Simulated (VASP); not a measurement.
# Si (Pnna) in VASP: single point with PBE

Aim: the single point of Si with PBE.

Program: VASP 6.6.1. These are calculated values, not measurements. Logs are shortened: lines on timing, memory, paths and dates and some standing lists are left out, and cuts for length are marked.

### Step 1. The cell of the first run

Symmetry: Pnna, No. 52, orthorhombic system. The conventional cell has a = 6.671 Å, b = 6.365 Å, c = 3.851 Å, α = 90.00°, β = 90.00°, γ = 90.00°. Within 3.1 Å of Si (site symmetry 1) lie 4 Si at 2.32 to 2.40 Å.

### Step 2. Single point, PBE (atoms displaced along a vibrational mode)

INCAR reads:

```
ALGO     = Normal         # electronic algorithm
EDIFF    = 1E-6           # SCF threshold, eV
ENCUT    = 500            # plane-wave cutoff, eV
GGA      = PE             # functional
GGA_COMPAT= F            
ISIF     = 2              # what is computed and relaxed
ISMEAR   = 0              # smearing method
LASPH    = T              # aspherical terms in the spheres
LCHARG   = F              # write CHGCAR
LREAL    = F              # projectors in reciprocal space
LWAVE    = F              # write WAVECAR
NBANDS   = 26             # bands
NELM     = 120            # most SCF steps
PREC     = Accurate       # precision mode
SIGMA    = 0.05           # smearing width, eV
```

KPOINTS reads:

```
k-points
0
Gamma
  10 6 6
```

POSCAR reads:

```
Si
1.0
   -3.8512806395      0.0000000000      0.0000000000
    0.0000000000      0.0000000000     -6.3650227019
    0.0000000000     -6.6706137419      0.0000000000
Si
8
Direct
    0.5064913473      0.9370690601      0.1666666667
   -0.0064913473      0.9370690601      0.6666666667
    0.0064913473      0.4370690601      0.3333333333
    0.4935086527      0.4370690601      0.8333333333
    0.4935086527      0.5629309399      0.1666666667
    0.0064913473      0.5629309399      0.6666666667
   -0.0064913473      0.0629309399      0.3333333333
    0.5064913473      0.0629309399      0.8333333333
```

Potentials or basis: VASP PAW PBE potentials, release 64 (Si).

The run is started by

```
$ cat potpaw_PBE.64/Si/POTCAR > POTCAR
$ mpirun -np 1 vasp_std > vasp.out
```

OUTCAR:

```text
EDIFF = 1E-6
   ENCUT = 500
   GGA = PE
   ISIF = 2
   ISMEAR = 0
   LASPH = T
   LREAL = F
   NELM = 120
   PREC = Accurate

 ion  position               nearest neighbor table
   1  0.506  0.937  0.167-   7 2.32   8 2.36   5 2.38   7 2.40
   2  0.994  0.937  0.667-   8 2.32   7 2.36   6 2.38   8 2.40
   3  0.006  0.437  0.333-   5 2.32   6 2.36   7 2.38   5 2.40
   4  0.494  0.437  0.833-   6 2.32   5 2.36   8 2.38   6 2.40
   5  0.494  0.563  0.167-   3 2.32   4 2.36   1 2.38   3 2.40
   6  0.006  0.563  0.667-   4 2.32   3 2.36   2 2.38   4 2.40
   7  0.994  0.063  0.333-   1 2.32   2 2.36   3 2.38   1 2.40
   8  0.506  0.063  0.833-   2 2.32   1 2.36   4 2.38   2 2.40

  LATTYP: Found a simple orthorhombic cell.
 ALAT       =     3.8512806395
 B/A-ratio  =     1.6527029053
 C/A-ratio  =     1.7320508076

  Lattice vectors:

 A1 = (  -3.8512806395,   0.0000000000,   0.0000000000)
 A2 = (   0.0000000000,   0.0000000000,  -6.3650227019)
 A3 = (   0.0000000000,  -6.6706137419,   0.0000000000)

Analysis of symmetry for initial positions (statically):
=====================================================================
 Subroutine PRICEL returns:
 Original cell was already a primitive cell.

 Routine SETGRP: Setting up the symmetry group for a
 simple orthorhombic supercell.

 Subroutine GETGRP returns: Found  8 space group operations
 (whereof  2 operations were pure point group operations)
 out of a pool of  8 trial point group operations.

The static configuration has the point symmetry C_2 .
 The point group associated with its full space group is D_2h.

Analysis of symmetry for dynamics (positions and initial velocities):
=====================================================================
 Subroutine PRICEL returns:
 Original cell was already a primitive cell.

 Routine SETGRP: Setting up the symmetry group for a
 simple orthorhombic supercell.

 Subroutine GETGRP returns: Found  8 space group operations
 (whereof  2 operations were pure point group operations)
 out of a pool of  8 trial point group operations.

The dynamic configuration has the point symmetry C_2 .
 The point group associated with its full space group is D_2h.

 Subroutine INISYM returns: Found  8 space group operations
 (whereof  2 operations are pure point group operations),
 and found     1 'primitive' translations
[... 103 lines left out ...]
   LSORBIT =      F    spin-orbit coupling
   LASPH  =      T    aspherical Exc in radial PAW
   ENCUT  =  500.0 eV  36.75 Ry    6.06 a.u.   7.02 11.60 12.16*2*pi/ulx,y,z
   NELM   =    120;   NELMIN=  2; NELMDL= -5     # of ELM steps
   EDIFF  = 0.1E-05   stopping-criterion for ELM
   LREAL  =      F    real-space projection
   EDIFFG = 0.1E-04   stopping-criterion for IOM
   NSW    =      0    number of steps for IOM
   IBRION =     -1    ionic relax: 0-MD 1-quasi-New 2-CG
   NFREE  =      0    steps in history (QN), initial steepest desc. (CG)
   ISIF   =      2    stress and relaxation
   ISYM   =      2    0-nonsym 1-usesym 2-fastsym
   POTIM  = 0.5000    time-step for ionic-motion
   TEBEG  =    0.0;   TEEND  =   0.0 temperature during run
   PSTRESS=    0.0 pullay stress
   NELECT =      32.0000    total number of electrons
   NUPDOWN=      -1.0000    fix difference up-down
   EMIN   =  10.00;   EMAX   =-10.00  energy-range for DOS
   EFERMI =   0.00;   METHOD = LEGACY
   ISMEAR =     0;   SIGMA  =   0.05  broadening in eV -4-tet -1-fermi 0-gaus
   EFERMI_NEDOS =   21; number of points for ismear=-14 and -15
   IALGO  =     38    algorithm
   IMIX   =      4    mixing-type and parameters
     AMIX     =   0.40;   BMIX     =  1.00
     AMIX_MAG =   1.60;   BMIX_MAG =  1.00
  volume/ion in A,a.u.               =      20.44       137.94
  Fermi-wavevector in a.u.,A,eV,Ry     =   0.950461  1.796112 12.291190  0.903377
  Thomas-Fermi vector in A             =   2.078840
   LORBIT       =      0    0 simple, 1 ext, 2 COOP (PROOUT), +10 PAW based schemes
   GGA     = PE    functional components
   LHFCALC =     F    Hartree Fock is set to
   AEXX    =    0.0000 exact exchange contribution
   IVDW    =     0    specifies the selected vdW correction
   LEPSILON=     F    determine dielectric tensor
   LRPA    =     F    only Hartree local field effects (RPA)
 non-spin polarized calculation
 Gauss-broadening in eV      SIGMA  =   0.05
  energy-cutoff  :      500.00
  volume of cell :      163.52
 maximum number of plane-waves:      4180
   NGX = 15   NGY = 23   NGZ = 25

 number of electron      32.0000001 magnetization

 Free energy of the ion-electron system (eV)
  ---------------------------------------------------
  ext. energy  EPLUGINS =         0.00000000
  ---------------------------------------------------
  free energy    TOTEN  =       -43.25241332 eV

  energy without entropy =      -43.25241332  energy(sigma->0) =      -43.25241332

 E-fermi :   6.0652     XC(G=0):  -9.3237

 val. band max:        5.8669652536   @ k =   0.0000   0.0000   0.0000
 cond. band min:       6.3033271161   @ k =   0.0000   0.0000   0.0000
 fundamental gap:      0.4363618625
 Fermi energy:         6.0651601871

 k-point     1 :       0.0000    0.0000    0.0000
  band No.  band energies     occupation
      1      -6.2155      2.00000
      2      -4.0677      2.00000
      3      -3.9748      2.00000
      4      -2.4972      2.00000
      5      -1.7293      2.00000
      6      -1.2634      2.00000
[... 685 lines left out ...]
     25      10.3693      0.00000
     26      10.3702      0.00000

 [... further k-points ...]
[... 5 lines left out ...]
  --------------------------------------------------------------------------------------
  -------------------------------------------------------------------------------------
  Total        0.1140640      0.0499022     -0.0576761      0.0000000     -0.0000000      0.0000000
  in kB        1.1176051      0.4889440     -0.5651134      0.0000000     -0.0000000      0.0000000
  external PRESSURE =       0.3471453 kB  Pullay stress =       0.0000000 kB

 VOLUME and BASIS-vectors are now :
 -----------------------------------------------------------------------------
  energy-cutoff  :      500.00
  volume of cell :      163.52
      direct lattice vectors                 reciprocal lattice vectors
    -3.851280640  0.000000000  0.000000000    -0.259653890  0.000000000  0.000000000
     0.000000000  0.000000000 -6.365022702     0.000000000  0.000000000 -0.157108631
     0.000000000 -6.670613742  0.000000000     0.000000000 -0.149911243  0.000000000

 POSITION                                       TOTAL-FORCE (eV/Angst)
 -----------------------------------------------------------------------------------
     -1.95064     -1.11177     -5.96447         0.577002      0.029086      0.023706
     -3.82628     -4.44708     -5.96447        -0.577002      0.029086      0.023706
     -0.02500     -2.22354     -2.78195         0.577002     -0.029086      0.023706
     -1.90064     -5.55884     -2.78195        -0.577002     -0.029086      0.023706
     -1.90064     -1.11177     -3.58307        -0.577002      0.029086     -0.023706
     -0.02500     -4.44708     -3.58307         0.577002      0.029086     -0.023706
     -3.82628     -2.22354     -0.40056        -0.577002     -0.029086     -0.023706
     -1.95064     -5.55884     -0.40056         0.577002     -0.029086     -0.023706
 -----------------------------------------------------------------------------------
    total drift:                               -0.000000     -0.000000      0.000000

  FREE ENERGIE OF THE ION-ELECTRON SYSTEM (eV)
  ---------------------------------------------------
  free  energy   TOTEN  =       -43.2524133175 eV

  energy  without entropy=      -43.2524133174  energy(sigma->0) =      -43.25241332
```

OSZICAR:

```text
N       E                     dE             d eps       ncg     rms          rms(c)
DAV:   1     0.651568891595E+02    0.65157E+02   -0.11834E+04  4992   0.984E+02
DAV:   2    -0.386693430241E+02   -0.10383E+03   -0.95461E+02  6384   0.146E+02
DAV:   3    -0.438484653234E+02   -0.51791E+01   -0.50973E+01  6620   0.300E+01
DAV:   4    -0.439386628740E+02   -0.90198E-01   -0.89946E-01  6262   0.497E+00
DAV:   5    -0.439407436408E+02   -0.20808E-02   -0.20794E-02  6410   0.705E-01    0.952E+00
DAV:   6    -0.434667054715E+02    0.47404E+00   -0.22243E-01  5674   0.181E+00    0.580E+00
DAV:   7    -0.432465582726E+02    0.22015E+00   -0.47836E-01  5536   0.275E+00    0.339E-01
DAV:   8    -0.432512428292E+02   -0.46846E-02   -0.31848E-02  5732   0.763E-01    0.150E-01
DAV:   9    -0.432520913378E+02   -0.84851E-03   -0.13974E-03  6422   0.182E-01    0.124E-01
DAV:  10    -0.432523947335E+02   -0.30340E-03   -0.36681E-04  5468   0.800E-02    0.200E-02
DAV:  11    -0.432524090302E+02   -0.14297E-04   -0.21655E-05  6216   0.215E-02    0.162E-02
DAV:  12    -0.432524133871E+02   -0.43569E-05   -0.46708E-06  5514   0.101E-02    0.406E-03
DAV:  13    -0.432524133175E+02    0.69616E-07   -0.63129E-07  4124   0.358E-03
   1 F= -.43252413E+02 E0= -.43252413E+02  d E =-.168803E-10
```

stdout:

```text
POSCAR found type information on POSCAR Si
 POSCAR found :  1 types and       8 ions
 scaLAPACK will be used
 LDA part: xc-table for (Slater+PW92), standard interpolation
 POSCAR, INCAR and KPOINTS ok, starting setup
 FFT: planning ... GRIDC
 FFT: planning ... GRID_SOFT
 FFT: planning ... GRID
 WAVECAR not read
 entering main loop
```

It took 6.1 min on 1 thread of Intel Xeon 8259CL, shared host; peak memory 0.41 GiB.

Results:

```
Free energy            : -43.2524 eV
Pressure               : 0.0 GPa
Largest force          : 0.578 eV/Å
Band gap on the k mesh : 0.44 eV
```

Forces on the atoms (eV/Å):
```
Si   0.577  0.029  0.024
Si  -0.577  0.029  0.024
Si   0.577 -0.029  0.024
Si  -0.577 -0.029  0.024
Si  -0.577  0.029 -0.024
Si   0.577  0.029 -0.024
Si  -0.577 -0.029 -0.024
Si   0.577 -0.029 -0.024
```

Stress tensor (GPa, compression positive):
```
 0.11  0.00  0.00
 0.00  0.05  0.00
 0.00  0.00 -0.06
```

Caveat: the cell differs from its parent crystal (atoms displaced along a vibrational mode); semilocal functionals underestimate gaps.
